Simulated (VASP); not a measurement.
A run of VASP 6.6.1:

Contents of INCAR:

```
PREC = Accurate
ENCUT = 520
EDIFF = 1E-6
ISMEAR = 0
SIGMA = 0.1
LREAL = False
LASPH = True
NELM = 100
ALGO = Normal
ISIF = 2
LWAVE = False
LCHARG = False
GGA = PE
NBANDS = 16
```

KPOINTS

```
regular mesh
0
Gamma
  12 12 12
```

File POSCAR:

```
LiPb
1.0
    3.5761385075      0.0000000000      0.0000000000
    0.0000000000      3.5761385075      0.0000000000
    0.0000000000      0.0000000000      3.5761385075
Li Pb
1 1
Direct
    0.5000000000      0.5000000000      0.5000000000
    0.0000000000      0.0000000000      0.0000000000
```

Potentials or basis: VASP PAW PBE potentials, release 64 (Li_sv, Pb_d).

Run with:

```sh
$ cat potpaw_PBE.64/Li_sv/POTCAR potpaw_PBE.64/Pb_d/POTCAR > POTCAR
$ mpirun -np 1 vasp_std > vasp.out
```

Hardware: 1 thread of Intel(R) Xeon(R) Platinum 8259CL CPU @ 2.50GHz (Skylake/Cascade Lake), with other jobs on the host.

**Question.** How long does it take, and how much memory?

**Answer.** Run time: 37 s on 1 thread of Intel(R) Xeon(R) Platinum 8259CL CPU @ 2.50GHz (Skylake/Cascade Lake), on a shared host, peak memory 0.19 GiB. Counts: scf iterations 12, k points 84.
